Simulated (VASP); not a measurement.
PdPt, a slab with vacuum:

```
Pt Pd
1.0
     2.76680    0.00000    0.00000
    -1.38340    2.39612    0.00000
     0.00000    0.00000   26.40092
Pt Pd
3 3
Cartesian
  0.0000 1.5974 7.5000
  0.0000 0.0000 12.0604
  1.3834 0.7987 16.6207
  1.3834 0.7987 9.7802
  0.0000 1.5974 14.3406
  0.0000 0.0000 18.9009
```

Program: VASP 6.6.1. Hardware: 1 thread of Intel(R) Xeon(R) 6975P-C (Granite Rapids), with other jobs on the host.

Question: Order these runs on this cell by their wall time, lowest first.
A. task atomic charges; level PBE+MBD; potentials or basis VASP PAW PBE potentials, release 64 (Pt_GW, Pd_GW); spin off; cell the (0 0 1) slab of PdPt, cut from the database cell, not relaxed; k mesh 11 × 11 × 1; cutoff (eV) 550; smearing gaussian 0.05 eV
B. task band structure; level PBEsol; potentials or basis VASP PAW PBE potentials, release 64 (Pt, Pd); spin SOC, no magnetisation; cell as given; k mesh 8 × 8 × 1; cutoff (eV) 520; smearing fermi-dirac 0.05 eV
C. task band structure; level PBEsol; potentials or basis VASP PAW PBE potentials, release 64 (Pt, Pd); spin off; cell as given; k mesh 8 × 8 × 1; cutoff (eV) 520; smearing fermi-dirac 0.05 eV

Answer: C (270 s), A (560 s), B (1700 s).
